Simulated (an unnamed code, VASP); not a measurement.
# Cross-check of SnS2 between VASP and the unnamed code, part 2 of 2

Wanted: the spread between two codes on one cell, functional and k mesh. The cell is taken from a series of runs on this material, whose earlier steps may have relaxed, scaled, displaced or heated it; both programs get it as it stands.

VASP 6.6.1 and the unnamed code.

So far. Step 2 (unnamed code: single point, HSE06): The run ends at a pressure of 2.70 GPa, with forces up to 0.54 eV/Å.

## Step 3: VASP: single point, HSE06

Level of this step: HSE06; plane waves and PAW (Sn_d, S) (VASP).

The same cell, functional, mesh and smearing now go to VASP, with its own data sets.

Lines of VASP's logs that name or quote its potential files are left out.

The run reads the wave functions of an earlier VASP run, which isn't shown here.

INCAR reads:

```
SYSTEM = SnS2
PREC = Accurate
ENCUT = 400
EDIFF = 1E-06
NELM = 100
ISMEAR = -1
SIGMA = 0.02
LREAL = .FALSE.
ALGO = Normal
LHFCALC = .TRUE.
AEXX = 0.25
GGA = PE
HFSCREEN = 0.208
LASPH = .TRUE.
NBANDS = 19
PRECFOCK = Fast
LORBIT = 11
LWAVE = .FALSE.
LCHARG = .FALSE.
KPAR = 8
ISIF = 2
```

POSCAR reads:

```
SnS2
1.0
    3.5594964800      0.0000000000      0.0000000000
   -1.7797482400      3.0826143764      0.0000000000
    0.0000000000      0.0000000000      5.9473851748
Sn S
1 2
Direct
    0.0000000000      0.0000000000      0.0000000000
    0.6666666667      0.3333333333      0.7449925373
    0.3333333333      0.6666666667      0.2550074627
```

KPOINTS reads:

```
Automatic mesh
0
Gamma
6 6 3
0 0 0
```

PAW data sets: Sn_d and S (PBE family, release 64).

Command:

```
$ mpirun -np 8 vasp_std
```

Numbers of over 12 decimals in the logs are rounded to 6 here.

Output:

```text
[banner, memory and clock lines left out]
running    8 mpi-ranks, on    1 nodes
 distrk:  each k-point on    1 cores,    8 groups
 distr:  one band on    1 cores,    1 groups

 POSCAR found type information on POSCAR SnS
 POSCAR found :  2 types and       3 ions
|                                                                             |
|           W    W    AA    RRRRR   N    N  II  N    N   GGGG   !!!           |
|           W    W   A  A   R    R  NN   N  II  NN   N  G    G  !!!           |
|           W    W  A    A  R    R  N N  N  II  N N  N  G       !!!           |
|           W WW W  AAAAAA  RRRRR   N  N N  II  N  N N  G  GGG   !            |
|           WW  WW  A    A  R   R   N   NN  II  N   NN  G    G                |
|           W    W  A    A  R    R  N    N  II  N    N   GGGG   !!!           |
|                                                                             |
|     For optimal performance we recommend to set                             |
|       NCORE = 2 up to number-of-cores-per-socket                            |
|     NCORE specifies how many cores store one orbital (NPAR=cpu/NCORE).      |
|     This setting can greatly improve the performance of VASP for DFT.       |
|     The default, NCORE=1 might be grossly inefficient on modern             |
|     multi-core architectures or massively parallel machines. Do your        |
|     Unfortunately you need to use the default for GW and RPA                |
|     calculations (for HF NCORE is supported but not extensively tested      |
|     yet).                                                                   |
|                                                                             |

 LDA part: xc-table for (Slater+PW92), standard interpolation
 found WAVECAR, reading the header
 POSCAR, INCAR and KPOINTS ok, starting setup
 FFT: planning ... GRIDC
 FFT: planning ... GRID_SOFT
 FFT: planning ... GRID
 reading WAVECAR
 the WAVECAR file was read successfully
 initial charge from wavefunction
 entering main loop
       N       E                     dE             d eps       ncg     rms          rms(c)
DAV:   1    -0.160872189754E+02   -0.16087E+02   -0.51749E-01   730   0.610E+00    0.158E+00
DAV:   2    -0.160958599236E+02   -0.86409E-02   -0.39657E-02   713   0.121E+00    0.103E+00
DAV:   3    -0.160952039043E+02    0.65602E-03   -0.29160E-03   982   0.385E-01    0.657E-01
DAV:   4    -0.160949936267E+02    0.21028E-03   -0.34013E-04   781   0.141E-01    0.375E-01
DAV:   5    -0.160949131704E+02    0.80456E-04   -0.59683E-05   788   0.710E-02    0.213E-01
DAV:   6    -0.160948866728E+02    0.26498E-04   -0.29072E-05   733   0.427E-02    0.119E-01
DAV:   7    -0.160948798130E+02    0.68597E-05   -0.75196E-06   790   0.213E-02    0.701E-02
DAV:   8    -0.160948775538E+02    0.22592E-05   -0.13833E-06   510   0.106E-02    0.419E-02
DAV:   9    -0.160948769685E+02    0.58531E-06   -0.63302E-07   368   0.752E-03
   1 F= -.16094877E+02 E0= -.16094877E+02  d E =-.331834E-10
```

Hardware: 8 MPI ranks of Intel Xeon Platinum 8259CL at 2.50GHz (Skylake/Cascade Lake), shared host.

OUTCAR, selected parts (step 3):

```text
ion  position               nearest neighbor table
   1  0.000  0.000  0.000-   2 2.55   3 2.55   2 2.55   3 2.55   2 2.55   3 2.55
   2  0.667  0.333  0.745-   1 2.55   1 2.55   1 2.55
   3  0.333  0.667  0.255-   1 2.55   1 2.55   1 2.55

  LATTYP: Found a hexagonal cell.
 ALAT       =     3.5594964800
 C/A-ratio  =     1.6708501352

 Subroutine GETGRP returns: Found 12 space group operations
 (whereof 12 operations were pure point group operations)

The static configuration has the point symmetry D_3d.

 Found     17 irreducible k-points:

   k-points           NKPTS =     17   k-points in BZ     NKDIM =    108   number of bands    NBANDS=     19

   dimension x,y,z NGX =    24 NGY =   24 NGZ =   40
   dimension x,y,z NGXF=    48 NGYF=   48 NGZF=   80

   ENCUT  =  400.0 eV  29.40 Ry    5.42 a.u.   5.80  5.80  9.70*2*pi/ulx,y,z

   NELECT =      26.0000    total number of electrons

 k-points in reciprocal lattice and weights: Automatic mesh
   0.00000000  0.00000000  0.00000000       0.009
   0.16666667  0.00000000  0.00000000       0.056
   0.33333333  0.00000000  0.00000000       0.056
   0.50000000  0.00000000  0.00000000       0.028
   0.16666667  0.16666667  0.00000000       0.056
   0.33333333  0.16666667  0.00000000       0.111
   0.33333333  0.33333333  0.00000000       0.019
   0.00000000  0.00000000  0.33333333       0.019
   0.16666667  0.00000000  0.33333333       0.056
[...]
-0.16666667  0.50000000  0.33333333       0.111
   0.33333333  0.33333333  0.33333333       0.037

  exchange ACFDT corr.  =         0.00000000  see jH, gK, PRB 81, 115126

 average (electrostatic) potential at core
       1 -95.4352       2 -81.8084       3 -81.8084

 E-fermi :   5.0034

 k-point     1 :       0.0000    0.0000    0.0000
  band No.  band energies     occupation
    ...
      9       4.0731      2.00000
     10       4.0731      2.00000
     11       4.2569      2.00000
     12       4.3846      2.00000
     13       4.3846      2.00000
     14       7.7885      0.00000
     15       9.5043      0.00000
     16      11.3903      0.00000
     17      11.3903      0.00000
     18      14.2763      0.00000
    ...

 k-point     2 :       0.1667    0.0000    0.0000
  band No.  band energies     occupation
    ...
      9       1.9471      2.00000
     10       3.1146      2.00000
     11       3.2345      2.00000
     12       4.3017      2.00000
     13       4.5789      2.00000
     14       8.6980      0.00000
     15      10.2667      0.00000
     16      11.3441      0.00000
     17      11.8751      0.00000
     18      13.5722      0.00000
    ...

 k-point     3 :       0.3333    0.0000    0.0000
  band No.  band energies     occupation
    ...
      9       0.0423      2.00000
     10       1.4024      2.00000
     11       2.2949      2.00000
     12       3.8739      2.00000
     13       4.4171      2.00000
     14       7.6818      0.00000
     15      10.3325      0.00000
     16      11.7205      0.00000
     17      11.9716      0.00000
     18      12.8238      0.00000
    ...

  Total        1.7835496      1.7835496     -0.5166332      0.0000000     -0.0000000      0.0000000
  in kB       43.7886878     43.7886878    -12.6840828      0.0000000     -0.0000000      0.0000000
  external PRESSURE =      24.9644310 kB  Pullay stress =       0.0000000 kB

  energy-cutoff  :      400.00
  volume of cell :       65.26
      direct lattice vectors                 reciprocal lattice vectors
     3.559496480  0.000000000  0.000000000     0.280938612  0.162199983  0.000000000
    -1.779748240  3.082614376  0.000000000     0.000000000  0.324399966  0.000000000
     0.000000000  0.000000000  5.947385175     0.000000000  0.000000000  0.168141119

 POSITION                                       TOTAL-FORCE (eV/Angst)
 -----------------------------------------------------------------------------------
      0.00000      0.00000      0.00000         0.000000      0.000000      0.000000
      1.77975      1.02754      4.43076         0.000000     -0.000000      0.552786
     -0.00000      2.05508      1.51663        -0.000000      0.000000     -0.552786
 -----------------------------------------------------------------------------------
    total drift:                                0.000000     -0.000000     -0.000006

  FREE ENERGIE OF THE ION-ELECTRON SYSTEM (eV)
  ---------------------------------------------------
  free  energy   TOTEN  =       -16.0948769685 eV

  energy  without entropy=      -16.0948769684  energy(sigma->0) =      -16.09487697

 total charge
# of ion       s       p       d       tot
------------------------------------------
    1        1.000   1.085  10.175  12.261
    2        1.361   2.360   0.000   3.721
    3        1.361   2.360   0.000   3.721
--------------------------------------------------
tot          3.722   5.806  10.175  19.703

[... 3 further parts left out ...]
```

The run ends at a pressure of 2.50 GPa, with forces up to 0.55 eV/Å.

## Step 4: Differences

Known differences besides the potentials themselves: exact exchange at q = 0 is treated differently, which shows on coarse meshes; VASP keeps PBE cores, the unnamed code makes them for the functional; the cutoff is 600 eV in the unnamed code and 400 eV in VASP; VASP takes a coarser grid for exact exchange (PRECFOCK = Fast). Total energies have different zeros and are not compared.

The two programs side by side:

```csv
quantity,unnamed code,VASP,difference
pressure (GPa),2.70,2.50,+0.20
gap on the k mesh (eV),2.210,2.205,+0.004
```

Forces (eV/Å; atoms numbered as in POSCAR):

```csv
atom,"unnamed code x, y, z","VASP x, y, z"
Sn1,"0.000, 0.000, 0.000","0.000, 0.000, 0.000"
S2,"0.000, 0.000, 0.540","0.000, 0.000, 0.553"
S3,"0.000, 0.000, -0.540","0.000, 0.000, -0.553"
```

The forces differ by 6.2 meV/Å r.m.s., which is 2.4 % of the r.m.s. force of 0.261 eV/Å (both taken over all components). A gap on the mesh is an upper bound, since the band edges may lie between its points.

## Step 5: Summary of results

```yaml
r_m_s_force_difference_single_point_hse06: 2.4 % of the r.m.s. force
```

In words: The r.m.s. force difference is 2.4 % of the r.m.s. force (single point, HSE06), within the 3 % picked in this series as the mark of a large difference. How closely two codes agree says nothing of how well the functional describes the real material.

[Lines on the potential files, build, host, timing and source positions are cut from VASP's logs without a mark.]

[Logs are printed without paths, hosts, clocks, repeated set-up lines and the standing remarks that a program may print on its own settings, such as how far it seeks lower states.]

[Hosts, paths, dates, database ids (printed as entryN), source tags and the programs' standing remarks are cut or masked in the printed files.]

[VASP runs that did not converge can be left out without a line of their own.]
